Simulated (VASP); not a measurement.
# KF (Carobbiite) (Fm-3m) in VASP: single point with BLYP

Aim: the single point of KF (Carobbiite) with BLYP.

Everything below comes from runs of VASP 6.6.1. Logs are shortened: lines on timing, memory, paths and dates and some standing lists are left out, and cuts for length are marked.

### Step 1. The crystal as given

It takes space group Fm-3m (No. 225, cubic). The conventional cell has a = 5.344 Å, b = 5.344 Å, c = 5.344 Å, α = 90.00°, β = 90.00°, γ = 90.00°. Around K (site symmetry m-3m) lie 6 F at 2.67 Å. F (site symmetry m-3m) has 6 K at 2.67 Å as nearest neighbours.

### Step 2. Single point, BLYP

The input, INCAR:

```
SYSTEM = KF
PREC = Accurate ; ENCUT = 520
EDIFF = 1E-6 ; ISMEAR = 0
SIGMA = 0.02 ; LREAL = .False.
LASPH = .True. ; NELM = 100
ALGO = Normal ; ISIF = 2
LWAVE = .False. ; LCHARG = .False.
GGA = B5 ; ALDAX = 1.0
AGGAX = 1.0 ; AGGAC = 1.0
ALDAC = 0.0 ; NBANDS = 15
```

The input, KPOINTS:

```
regular mesh
0
Gamma
  6 6 6
  0 0 0
```

The input, POSCAR:

```
KF
1.0
    0.0000000000      2.6718500000      2.6718500000
    2.6718500000      0.0000000000      2.6718500000
    2.6718500000      2.6718500000      0.0000000000
K F
1 1
Direct
    0.0000000000      0.0000000000      0.0000000000
    0.5000000000      0.5000000000      0.5000000000
```

Potentials or basis: VASP PAW PBE potentials, release 64 (K_sv, F).

Launch:

```
$ cat potpaw_PBE.64/K_sv/POTCAR potpaw_PBE.64/F/POTCAR > POTCAR
$ mpirun -np 1 vasp_std > vasp.out
```

OUTCAR:

```text
SYSTEM = KF
   PREC = Accurate
   ENCUT = 520
   EDIFF = 1E-6
   ISMEAR = 0
   LREAL = .False.
   LASPH = .True.
   NELM = 100
   ISIF = 2
   GGA = B5

 ion  position               nearest neighbor table
   1  0.000  0.000  0.000-   2 2.67   2 2.67   2 2.67   2 2.67   2 2.67   2 2.67
   2  0.500  0.500  0.500-   1 2.67   1 2.67   1 2.67   1 2.67   1 2.67   1 2.67

  LATTYP: Found a face centered cubic cell.
 ALAT       =     5.3437000000

  Lattice vectors:

 A1 = (   0.0000000000,   2.6718500000,   2.6718500000)
 A2 = (   2.6718500000,   0.0000000000,   2.6718500000)
 A3 = (   2.6718500000,   2.6718500000,   0.0000000000)

Analysis of symmetry for initial positions (statically):
=====================================================================
 Subroutine PRICEL returns:
 Original cell was already a primitive cell.

 Routine SETGRP: Setting up the symmetry group for a
 face centered cubic supercell.

 Subroutine GETGRP returns: Found 48 space group operations
 (whereof 48 operations were pure point group operations)
 out of a pool of 48 trial point group operations.

The static configuration has the point symmetry O_h .

Analysis of symmetry for dynamics (positions and initial velocities):
=====================================================================
 Subroutine PRICEL returns:
 Original cell was already a primitive cell.

 Routine SETGRP: Setting up the symmetry group for a
 face centered cubic supercell.

 Subroutine GETGRP returns: Found 48 space group operations
 (whereof 48 operations were pure point group operations)
 out of a pool of 48 trial point group operations.

The dynamic configuration has the point symmetry O_h .

 Subroutine INISYM returns: Found 48 space group operations
 (whereof 48 operations are pure point group operations),
 and found     1 'primitive' translations

----------------------------------------------------------------------------------------

                                     Primitive cell

  volume of cell :      38.1475

  direct lattice vectors                    reciprocal lattice vectors
     0.000000000  2.671850000  2.671850000    -0.187136254  0.187136254  0.187136254
     2.671850000  0.000000000  2.671850000     0.187136254 -0.187136254  0.187136254
     2.671850000  2.671850000  0.000000000     0.187136254  0.187136254 -0.187136254

  length of vectors
     3.778566507  3.778566507  3.778566507     0.324129500  0.324129500  0.324129500

  position of ions in fractional coordinates (direct lattice)
     0.000000000  0.000000000  0.000000000
     0.500000000  0.500000000  0.500000000

  ion indices of the primitive-cell ions
   primitive index   ion index
[... 79 lines left out ...]
   EFERMI =   0.00;   METHOD = LEGACY
   ISMEAR =     0;   SIGMA  =   0.02  broadening in eV -4-tet -1-fermi 0-gaus
   EFERMI_NEDOS =   21; number of points for ismear=-14 and -15
   IALGO  =     38    algorithm
   IMIX   =      4    mixing-type and parameters
     AMIX     =   0.40;   BMIX     =  1.00
     AMIX_MAG =   1.60;   BMIX_MAG =  1.00
  volume/ion in A,a.u.               =      19.07       128.72
  Fermi-wavevector in a.u.,A,eV,Ry     =   1.225442  2.315750 20.431978  1.501708
  Thomas-Fermi vector in A             =   2.360480
   LORBIT       =      0    0 simple, 1 ext, 2 COOP (PROOUT), +10 PAW based schemes
   GGA     = B5    functional components
   LHFCALC =     F    Hartree Fock is set to
   AEXX    =    0.0000 exact exchange contribution
   IVDW    =     0    specifies the selected vdW correction
   LEPSILON=     F    determine dielectric tensor
   LRPA    =     F    only Hartree local field effects (RPA)
 non-spin polarized calculation
 Gauss-broadening in eV      SIGMA  =   0.02
  energy-cutoff  :      520.00
  volume of cell :       38.15
 maximum number of plane-waves:      1034
   NGX = 13   NGY = 13   NGZ = 13

 number of electron      16.0000002 magnetization

 Free energy of the ion-electron system (eV)
  ---------------------------------------------------
  ext. energy  EPLUGINS =         0.00000000
  ---------------------------------------------------
  free energy    TOTEN  =        -8.11382815 eV

  energy without entropy =       -8.11382815  energy(sigma->0) =       -8.11382815

 E-fermi :  -2.5658     XC(G=0):  -8.2437

 val. band max:       -2.6735534072   @ k =   0.0000   0.0000   0.0000
 cond. band min:       3.5426458206   @ k =   0.0000   0.0000   0.0000
 fundamental gap:      6.2161992279
 Fermi energy:        -2.5658366857

 k-point     1 :       0.0000    0.0000    0.0000
  band No.  band energies     occupation
      1     -28.6605      2.00000
      2     -21.1921      2.00000
      3     -11.9817      2.00000
      4     -11.9817      2.00000
      5     -11.9817      2.00000
      6      -2.6736      2.00000
      7      -2.6736      2.00000
      8      -2.6736      2.00000
      9       3.5426      0.00000
     10       8.0022      0.00000
     11       8.0022      0.00000
     12       8.0022      0.00000
     13       9.6923      0.00000
     14       9.6923      0.00000
[... 257 lines left out ...]
      2     -21.2294      2.00000
      3     -12.4588      2.00000
      4     -12.2841      2.00000
      5     -12.1011      2.00000
      6      -2.9925      2.00000
      7      -2.8614      2.00000
      8      -2.7892      2.00000
      9       6.3181      0.00000
     10       8.0132      0.00000
     11       8.2688      0.00000
     12      10.8541      0.00000
     13      11.5609      0.00000
     14      12.3468      0.00000
     15      12.6792      0.00000

------------------------ aborting loop because EDIFF is reached ----------------------------------------

  FORCE on cell =-STRESS in cart. coord.  units (eV):
  Direction    XX          YY          ZZ          XY          YZ          ZX
  --------------------------------------------------------------------------------------
  -------------------------------------------------------------------------------------
  Total        0.5098246      0.5098246      0.5098246      0.0000000      0.0000000     -0.0000000
  in kB       21.4123908     21.4123908     21.4123908      0.0000000      0.0000000     -0.0000000
  external PRESSURE =      21.4123908 kB  Pullay stress =       0.0000000 kB

 VOLUME and BASIS-vectors are now :
 -----------------------------------------------------------------------------
  energy-cutoff  :      520.00
  volume of cell :       38.15
      direct lattice vectors                 reciprocal lattice vectors
     0.000000000  2.671850000  2.671850000    -0.187136254  0.187136254  0.187136254
     2.671850000  0.000000000  2.671850000     0.187136254 -0.187136254  0.187136254
     2.671850000  2.671850000  0.000000000     0.187136254  0.187136254 -0.187136254

 POSITION                                       TOTAL-FORCE (eV/Angst)
 -----------------------------------------------------------------------------------
      0.00000      0.00000      0.00000         0.000000     -0.000000     -0.000000
      2.67185      2.67185      2.67185        -0.000000      0.000000      0.000000
 -----------------------------------------------------------------------------------
    total drift:                                0.000000      0.000000      0.000000

  FREE ENERGIE OF THE ION-ELECTRON SYSTEM (eV)
  ---------------------------------------------------
  free  energy   TOTEN  =        -8.1138281545 eV

  energy  without entropy=       -8.1138281545  energy(sigma->0) =       -8.11382815
```

OSZICAR:

```text
N       E                     dE             d eps       ncg     rms          rms(c)
DAV:   1     0.111018063270E+03    0.11102E+03   -0.83189E+03   480   0.103E+03
DAV:   2    -0.483699950228E+01   -0.11586E+03   -0.10729E+03   636   0.282E+02
DAV:   3    -0.942127153641E+01   -0.45843E+01   -0.45688E+01   642   0.498E+01
DAV:   4    -0.953732849542E+01   -0.11606E+00   -0.11605E+00   633   0.751E+00
DAV:   5    -0.953880352920E+01   -0.14750E-02   -0.14750E-02   636   0.732E-01    0.667E+00
DAV:   6    -0.818249813936E+01    0.13563E+01   -0.38731E+00   494   0.155E+01    0.435E+00
DAV:   7    -0.813840702010E+01    0.44091E-01   -0.74432E-02   557   0.227E+00    0.248E+00
DAV:   8    -0.811313768838E+01    0.25269E-01   -0.54517E-02   522   0.220E+00    0.203E-01
DAV:   9    -0.811363519121E+01   -0.49750E-03   -0.31265E-03   607   0.460E-01    0.107E-01
DAV:  10    -0.811381911501E+01   -0.18392E-03   -0.30554E-04   536   0.177E-01    0.468E-02
DAV:  11    -0.811383442181E+01   -0.15307E-04   -0.46587E-05   585   0.725E-02    0.216E-02
DAV:  12    -0.811382811210E+01    0.63097E-05   -0.92576E-06   600   0.335E-02    0.215E-03
DAV:  13    -0.811382815451E+01   -0.42410E-07   -0.72588E-07   429   0.857E-03
   1 F= -.81138282E+01 E0= -.81138282E+01  d E =-.395004E-16
```

Wall time 14 s (1 thread of AMD EPYC 7R13 (Zen 3), shared host); peak memory 0.12 GiB.

Results:

```yaml
Free_energy: -8.1138 eV
Pressure: 2.1 GPa
Band_gap_on_the_k_mesh: 6.22 eV, direct
```

Caveat: the PAW data sets were made with another functional, which shifts forces and pressure a little.
